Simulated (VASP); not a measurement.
# BN: what each functional gives, and what it costs, part 3 of 8

Wanted: bands and gap of BN from one functional after another. LASPH is on for some levels and off for others; the table marks which. The start is a cell from a database of measured crystal structures.

VASP 6.6.1, plane waves and PAW; the level of theory is named at each step.

So far, least gap on mesh and path (eV): step 2 (bands, level LDA) 4.05; step 3 (bands, level PBEsol) 4.12; step 4 (bands, level PBE) 4.23.

## 5. Bands with r2SCAN

This step: r2SCAN; plane waves and PAW (B, N) (VASP 6.6.1).

r2SCAN adds the kinetic-energy density, costs more than a GGA and is run with LASPH.

Contents of INCAR:

```
SYSTEM = BN
PREC = Accurate
ENCUT = 520
EDIFF = 1E-06
NELM = 100
ISMEAR = 0
SIGMA = 0.02
LREAL = .FALSE.
ALGO = Normal
METAGGA = R2SCAN
LASPH = .TRUE.
NBANDS = 22
LORBIT = 11
LWAVE = .FALSE.
LCHARG = .FALSE.
KPAR = 8
```

Contents of POSCAR:

```
BN
1.0
    2.5039900000      0.0000000000      0.0000000000
   -1.2519950000      2.1685189508      0.0000000000
    0.0000000000      0.0000000000      6.6612000000
B N
2 2
Direct
    0.3333333333      0.6666666667      0.2500000000
    0.6666666667      0.3333333333      0.7500000000
    0.3333333333      0.6666666667      0.7500000000
    0.6666666667      0.3333333333      0.2500000000
```

Contents of KPOINTS:

```
Automatic mesh
0
Gamma
6 6 2
0 0 0
```

Contents of KPOINTS_OPT:

```
Line mode
16
Line-mode
Reciprocal
  0.00000000   0.00000000   0.00000000 GAMMA
  0.50000000   0.00000000   0.00000000 M

  0.50000000   0.00000000   0.00000000 M
  0.33333333   0.33333333   0.00000000 K

  0.33333333   0.33333333   0.00000000 K
  0.00000000   0.00000000   0.00000000 GAMMA

  0.00000000   0.00000000   0.00000000 GAMMA
  0.00000000   0.00000000   0.50000000 A

  0.00000000   0.00000000   0.50000000 A
  0.50000000   0.00000000   0.50000000 L

  0.50000000   0.00000000   0.50000000 L
  0.33333333   0.33333333   0.50000000 H

  0.33333333   0.33333333   0.50000000 H
  0.00000000   0.00000000   0.50000000 A

  0.50000000   0.00000000   0.50000000 L
  0.50000000   0.00000000   0.00000000 M

  0.33333333   0.33333333   0.00000000 K
  0.33333333   0.33333333   0.50000000 H
```

Potentials, in the order of the species: B and N (PBE family, release 64).

Started as:

```
$ mpirun -np 8 vasp_std
```

Numbers of over 12 decimals in the logs are rounded to 6 here.

Log:

```text
[banner, memory and clock lines left out]
running    8 mpi-ranks, on    1 nodes
[...]
[... a notice as in an earlier step ...]

 [... a notice as in an earlier step ...]

 LDA part: xc-table for (None), standard interpolation
 POSCAR, INCAR and KPOINTS ok, starting setup
[...]
entering main loop
       N       E                     dE             d eps       ncg     rms          rms(c)
DAV:   1     0.366514546004E+02    0.36651E+02   -0.77623E+03   616   0.692E+02
DAV:   2    -0.440596756081E+02   -0.80711E+02   -0.75165E+02   816   0.188E+02
DAV:   3    -0.466552854647E+02   -0.25956E+01   -0.25765E+01   776   0.299E+01
DAV:   4    -0.466671776024E+02   -0.11892E-01   -0.11891E-01   692   0.224E+00
[...]
DAV:  11    -0.385915852876E+02   -0.14110E-03   -0.22868E-04   672   0.121E-01    0.211E-02
DAV:  12    -0.385915960589E+02   -0.10771E-04   -0.22489E-05   718   0.304E-02    0.912E-03
DAV:  13    -0.385915965240E+02   -0.46515E-06   -0.12776E-06   676   0.847E-03
   1 F= -.38591597E+02 E0= -.38591597E+02  d E =-.579302E-14
 Start KPOINTS_OPT (optional k-point list driver)
k-point batch [1-14\144]
       N       E                     dE             ncg
DAV:   1     0.698877864423E+02   -0.42820E+04      616
DAV:   2    -0.112004540154E+04   -0.11899E+04      814
DAV:   3    -0.116008613905E+04   -0.40041E+02      756
DAV:   4    -0.116021408856E+04   -0.12795E+00      676
DAV:   5    -0.116021452209E+04   -0.43354E-03      778
DAV:   6    -0.116021452481E+04   -0.27165E-05      696
DAV:   7    -0.116021452483E+04   -0.20109E-07      668
[...]
k-point batch [141-144\144]
       N       E                     dE             ncg
DAV:   1     0.858030425450E+04   -0.35566E+04      176
DAV:   2     0.830315495150E+04   -0.27715E+03      220
DAV:   3     0.829511612927E+04   -0.80388E+01      224
DAV:   4     0.829508730222E+04   -0.28827E-01      188
DAV:   5     0.829508718871E+04   -0.11351E-03      208
DAV:   6     0.829508718809E+04   -0.61967E-06      218
```

The job ended after 45 s (8 MPI ranks of AMD EPYC 7R43, shared host; peak memory 1.1 GiB; 5.6 min of CPU time).

Parts of OUTCAR (step 5):

```text
  Total       -0.1409649     -0.1409649      0.1449329      0.0000000     -0.0000000      0.0000000
  in kB       -6.2441493     -6.2441493      6.4199133      0.0000000     -0.0000000      0.0000000
  external PRESSURE =      -2.0227951 kB  Pullay stress =       0.0000000 kB

 POSITION                                       TOTAL-FORCE (eV/Angst)
 -----------------------------------------------------------------------------------
     -0.00000      1.44568      1.66530         0.000000      0.000000      0.000000
      1.25200      0.72284      4.99590         0.000000     -0.000000      0.000000
     -0.00000      1.44568      4.99590         0.000000     -0.000000     -0.000000
      1.25200      0.72284      1.66530        -0.000000      0.000000      0.000000
 -----------------------------------------------------------------------------------
    total drift:                               -0.000000      0.000000      0.000000

  FREE ENERGIE OF THE ION-ELECTRON SYSTEM (eV)
  ---------------------------------------------------
  free  energy   TOTEN  =       -38.5915965240 eV

  energy  without entropy=      -38.5915965240  energy(sigma->0) =      -38.59159652

[... 2 parts as in an earlier step ...]

[... 1 further part left out ...]
[key lines of the parts left out:]
E-fermi :   2.0878
```

Electronic bands along the path, in eV, zero at the valence-band top; v1 is the highest filled band, c1 the lowest empty one:

| point | v4 | v3 | v2 | v1 | c1 | c2 | c3 | c4 |
| --- | --- | --- | --- | --- | --- | --- | --- | --- |
| Γ | -1.39 | -1.39 | -1.36 | -1.36 | 5.57 | 11.00 | 12.26 | 12.26 |
| 0.53 of the way | -4.48 | -3.24 | -3.18 | -2.55 | 7.70 | 9.19 | 9.81 | 11.19 |
| M | -4.33 | -4.26 | -1.48 | -0.48 | 4.84 | 6.28 | 10.17 | 10.62 |
| 0.53 of the way | -5.90 | -5.82 | -0.98 | -0.18 | 5.16 | 6.10 | 12.11 | 13.00 |
| K | -7.50 | -7.50 | -0.12 | -0.12 | 5.54 | 5.54 | 11.20 | 14.01 |
| 0.47 of the way | -4.38 | -4.32 | -3.87 | -2.04 | 8.51 | 8.81 | 8.81 | 13.18 |
| Γ | -1.39 | -1.39 | -1.36 | -1.36 | 5.57 | 11.00 | 12.26 | 12.26 |
| 0.47 of the way | -1.39 | -1.39 | -1.36 | -1.36 | 6.21 | 10.10 | 12.27 | 12.27 |
| A | -1.37 | -1.37 | -1.37 | -1.37 | 8.05 | 8.05 | 12.32 | 12.32 |
| 0.47 of the way | -3.99 | -3.99 | -2.91 | -2.91 | 8.81 | 8.81 | 11.28 | 11.28 |
| L | -4.30 | -4.30 | -0.96 | -0.96 | 5.31 | 5.31 | 10.59 | 10.59 |
| 0.47 of the way | -5.56 | -5.56 | -0.63 | -0.63 | 5.40 | 5.40 | 12.46 | 12.46 |
| H | -7.51 | -7.51 | -0.04 | -0.04 | 5.31 | 5.31 | 12.47 | 12.47 |
| 0.47 of the way | -4.35 | -4.35 | -3.02 | -3.02 | 8.38 | 8.38 | 11.66 | 11.66 |
| A | -1.37 | -1.37 | -1.37 | -1.37 | 8.05 | 8.05 | 12.32 | 12.32 |
| jump to L | -4.30 | -4.30 | -0.96 | -0.96 | 5.31 | 5.31 | 10.59 | 10.59 |
| 0.47 of the way | -4.32 | -4.27 | -1.30 | -0.63 | 4.94 | 5.89 | 10.37 | 10.64 |
| M | -4.33 | -4.26 | -1.48 | -0.48 | 4.84 | 6.28 | 10.17 | 10.62 |
| jump to K | -7.50 | -7.50 | -0.12 | -0.12 | 5.54 | 5.54 | 11.20 | 14.01 |
| 0.47 of the way | -7.50 | -7.50 | -0.08 | -0.08 | 5.44 | 5.44 | 11.49 | 13.89 |
| H | -7.51 | -7.51 | -0.04 | -0.04 | 5.31 | 5.31 | 12.47 | 12.47 |

Of the projections kept (B, N), the largest for each band there; the rest of the weight can lie on other orbitals:

| point | v4 | v3 | v2 | v1 | c1 | c2 | c3 | c4 |
| --- | --- | --- | --- | --- | --- | --- | --- | --- |
| Γ | N 0.70 | N 0.70 | N 0.70 | N 0.70 | N 0.99 | N 0.97 | B 0.83 | B 0.83 |
| M | N 0.59 | N 0.59 | N 0.84 | N 0.93 | B 0.99 | B 0.74 | B 0.54 | B 0.72 |
| K | B 0.52 | B 0.52 | N 0.99 | N 0.99 | B 0.95 | B 0.95 | - | N 0.80 |
| Γ | N 0.70 | N 0.70 | N 0.70 | N 0.70 | N 0.99 | N 0.97 | B 0.83 | B 0.83 |
| A | N 0.70 | N 0.70 | N 0.70 | N 0.70 | N 0.96 | N 0.96 | B 0.82 | B 0.82 |
| L | N 0.59 | N 0.59 | N 0.88 | N 0.88 | B 0.87 | B 0.87 | B 0.67 | B 0.67 |

The electronic bands as a text plot (rows in eV, shown from -8.0 to 10.6 only):

```
   10.2 |   +   +++         ++             +               +++
    9.4 |    +++          +       +
    8.7 |     +            +         ++++             ++++
    7.9 |    +++          +        ++    +           +    +
    7.1 |   +  ++        +  ++                      +
    6.3 |  +     ++++   ++    +   +       +        +         +
    5.6 |++     +    ++++      +++         ++++++++        ++ +++
    4.8 |        ++++                                       ++
    4.0 |
    3.2 |
    2.5 |
    1.7 |
    0.9 |
    0.1 |           *****                       **            ***
   -0.6 |       ****** * *                  ****  **       ***
   -1.4 |**    * ***    * *    *******    **              * **
   -2.2 | ** ** *        * *  **     **             **  **
   -3.0 |  *** *          * **         ***             **
   -3.7 | **  **           * ***      *****           **
   -4.5 |*  **  ***       ***   ***   *    ***         **  ***
   -5.3 |   **     *      * **     *** *      *     ***  **
   -6.1 |*** **     *    * *  *****     *
   -6.8 |     *      *  * *              *     *  ** *
   -7.6 |      *      ** *                      **  *         ***
         Γ       M    K         Γ  A        L    H        A|LM|KH
```

The gap is 4.84 eV, indirect. Against LDA that is +0.79 eV; this run took 3.9 times the core time.

## 6. Bands with TB-mBJ

This step: TB-mBJ; plane waves and PAW (B, N) (VASP 6.6.1).

TB-mBJ is a local potential fitted to gaps: it costs far less than a hybrid but gives no energy.

Edit INCAR of step 5 so:

```diff
@@ -4,3 +4,3 @@
 EDIFF = 1E-06
-NELM = 100
+NELM = 150
 ISMEAR = 0
@@ -9,3 +9,3 @@
 ALGO = Normal
-METAGGA = R2SCAN
+METAGGA = MBJ
 LASPH = .TRUE.
```

POSCAR is that of step 5.

KPOINTS is that of step 5.

KPOINTS_OPT is that of step 5.

Started as:

```
$ mpirun -np 8 vasp_std
```

Log:

```text
[... set-up lines as in an earlier step ...]
 entering main loop
       N       E                     dE             d eps       ncg     rms          rms(c)
DAV:   1     0.733721839984E+02    0.73372E+02   -0.76463E+03   616   0.675E+02
DAV:   2    -0.799682170388E+01   -0.81369E+02   -0.76966E+02   810   0.188E+02
DAV:   3    -0.106389484577E+02   -0.26421E+01   -0.26241E+01   788   0.301E+01
DAV:   4    -0.106522085055E+02   -0.13260E-01   -0.13259E-01   680   0.233E+00
[...]
DAV:  40    -0.351208525325E+00    0.65925E-05   -0.12348E-11   308   0.235E-05    0.772E-06
DAV:  41    -0.351203484190E+00    0.50411E-05   -0.44568E-12   308   0.183E-05    0.602E-06
DAV:  42    -0.351203012068E+00    0.47212E-06   -0.44178E-12   308   0.148E-05
   1 F= -.35120301E+00 E0= -.35120301E+00  d E =-.122694E-33
 Start KPOINTS_OPT (optional k-point list driver)
k-point batch [1-14\144]
       N       E                     dE             ncg
DAV:   1     0.208911565262E+03   -0.41430E+04      616
DAV:   2    -0.983926283024E+03   -0.11928E+04      818
DAV:   3    -0.102149886235E+04   -0.37573E+02      756
DAV:   4    -0.102163835588E+04   -0.13949E+00      700
DAV:   5    -0.102163899609E+04   -0.64021E-03      798
DAV:   6    -0.102163900145E+04   -0.53653E-05      706
DAV:   7    -0.102163900150E+04   -0.51868E-07      682
[...]
k-point batch [141-144\144]
       N       E                     dE             ncg
DAV:   1     0.861409136259E+04   -0.35228E+04      176
DAV:   2     0.834011126596E+04   -0.27398E+03      226
DAV:   3     0.833277286053E+04   -0.73384E+01      218
DAV:   4     0.833274334509E+04   -0.29515E-01      182
DAV:   5     0.833274319467E+04   -0.15043E-03      200
DAV:   6     0.833274319365E+04   -0.10205E-05      204
DAV:   7     0.833274319364E+04   -0.66593E-08      190
```

Elapsed: 27 s, on 8 MPI ranks; peak memory 1.2 GiB.

From OUTCAR (step 6):

```text
  Total      -17.0043217    -17.0043217     -2.1934648      0.0000000     -0.0000000      0.0000000
  in kB     -753.2195970   -753.2195970    -97.1612220      0.0000000     -0.0000000      0.0000000
  external PRESSURE =    -534.5334720 kB  Pullay stress =       0.0000000 kB

 POSITION                                       TOTAL-FORCE (eV/Angst)
 -----------------------------------------------------------------------------------
     -0.00000      1.44568      1.66530        -0.000000     -0.000000     -0.000000
      1.25200      0.72284      4.99590         0.000000      0.000000     -0.000000
     -0.00000      1.44568      4.99590         0.000000     -0.000000      0.000000
      1.25200      0.72284      1.66530        -0.000000      0.000000      0.000000
 -----------------------------------------------------------------------------------
    total drift:                               -0.000000      0.000000      0.000000

  FREE ENERGIE OF THE ION-ELECTRON SYSTEM (eV)
  ---------------------------------------------------
  free  energy   TOTEN  =        -0.3512030121 eV

  energy  without entropy=       -0.3512030121  energy(sigma->0) =       -0.35120301

[... 2 parts as in an earlier step ...]

[... 1 further part left out ...]
[key lines of the parts left out:]
E-fermi :   2.8080
```

This functional is a potential without an energy, so its energies, forces and stress mean nothing and are not read.

The electronic bands at the labelled points (eV, zero at the valence-band top; v1 is the highest filled band, c1 the lowest empty one):

| point | v4 | v3 | v2 | v1 | c1 | c2 | c3 | c4 |
| --- | --- | --- | --- | --- | --- | --- | --- | --- |
| Γ | -1.85 | -1.85 | -1.82 | -1.82 | 6.60 | 11.92 | 12.37 | 12.37 |
| 0.53 of the way | -3.84 | -3.51 | -3.46 | -2.21 | 8.64 | 9.99 | 10.65 | 11.30 |
| M | -4.52 | -4.47 | -1.20 | -0.40 | 6.00 | 7.19 | 10.50 | 10.74 |
| 0.53 of the way | -5.99 | -5.93 | -0.77 | -0.15 | 6.34 | 7.09 | 12.61 | 13.17 |
| K | -7.59 | -7.59 | -0.08 | -0.08 | 6.70 | 6.70 | 12.13 | 14.63 |
| 0.47 of the way | -4.55 | -4.51 | -3.29 | -1.75 | 9.46 | 9.56 | 9.73 | 13.17 |
| Γ | -1.85 | -1.85 | -1.82 | -1.82 | 6.60 | 11.92 | 12.37 | 12.37 |
| 0.47 of the way | -1.85 | -1.85 | -1.82 | -1.82 | 7.19 | 10.93 | 12.39 | 12.39 |
| A | -1.84 | -1.84 | -1.84 | -1.84 | 8.93 | 8.93 | 12.43 | 12.43 |
| 0.47 of the way | -3.46 | -3.46 | -3.22 | -3.22 | 9.60 | 9.60 | 11.62 | 11.62 |
| L | -4.49 | -4.49 | -0.79 | -0.79 | 6.36 | 6.36 | 10.76 | 10.76 |
| 0.47 of the way | -5.67 | -5.67 | -0.51 | -0.51 | 6.49 | 6.49 | 12.68 | 12.68 |
| H | -7.59 | -7.59 | -0.04 | -0.04 | 6.50 | 6.50 | 13.34 | 13.34 |
| 0.47 of the way | -4.53 | -4.53 | -2.57 | -2.57 | 9.18 | 9.18 | 12.56 | 12.56 |
| A | -1.84 | -1.84 | -1.84 | -1.84 | 8.93 | 8.93 | 12.43 | 12.43 |
| jump to L | -4.49 | -4.49 | -0.79 | -0.79 | 6.36 | 6.36 | 10.76 | 10.76 |
| 0.47 of the way | -4.51 | -4.47 | -1.06 | -0.53 | 6.07 | 6.85 | 10.64 | 10.77 |
| M | -4.52 | -4.47 | -1.20 | -0.40 | 6.00 | 7.19 | 10.50 | 10.74 |
| jump to K | -7.59 | -7.59 | -0.08 | -0.08 | 6.70 | 6.70 | 12.13 | 14.63 |
| 0.47 of the way | -7.59 | -7.59 | -0.06 | -0.06 | 6.61 | 6.61 | 12.41 | 14.72 |
| H | -7.59 | -7.59 | -0.04 | -0.04 | 6.50 | 6.50 | 13.34 | 13.34 |

Of the projections kept (B, N), the largest for each band there; the rest of the weight can lie on other orbitals:

| point | v4 | v3 | v2 | v1 | c1 | c2 | c3 | c4 |
| --- | --- | --- | --- | --- | --- | --- | --- | --- |
| Γ | N 0.69 | N 0.69 | N 0.69 | N 0.69 | N 0.98 | N 0.96 | B 0.83 | B 0.83 |
| M | N 0.59 | N 0.59 | N 0.88 | N 0.95 | B 0.99 | B 0.79 | B 0.60 | B 0.74 |
| K | B 0.53 | B 0.53 | N 0.99 | N 0.99 | B 0.96 | B 0.96 | - | N 0.76 |
| Γ | N 0.69 | N 0.69 | N 0.69 | N 0.69 | N 0.98 | N 0.96 | B 0.83 | B 0.83 |
| A | N 0.69 | N 0.69 | N 0.69 | N 0.69 | N 0.95 | N 0.95 | B 0.83 | B 0.83 |
| L | N 0.59 | N 0.59 | N 0.91 | N 0.91 | B 0.90 | B 0.90 | B 0.70 | B 0.70 |

The gap is 6.00 eV, indirect. Against LDA that is +1.95 eV; this run took 2.4 times the core time.

(Part 3 of 8 ends here.)

[Lines on the potential files, build, host, timing and source positions are cut from VASP's logs without a mark.]

[Logs are printed without paths, hosts, clocks, repeated set-up lines and the standing remarks that a program may print on its own settings, such as how far it seeks lower states.]

[Hosts, paths, dates, database ids (printed as entryN), source tags and the programs' standing remarks are cut or masked in the printed files.]

[A measured line is paired with the nearest computed mode of its activity, which favours agreement.]

[In band tables of VASP the shares of atoms and orbitals are scaled to a sum of 1 inside the atoms' spheres.]
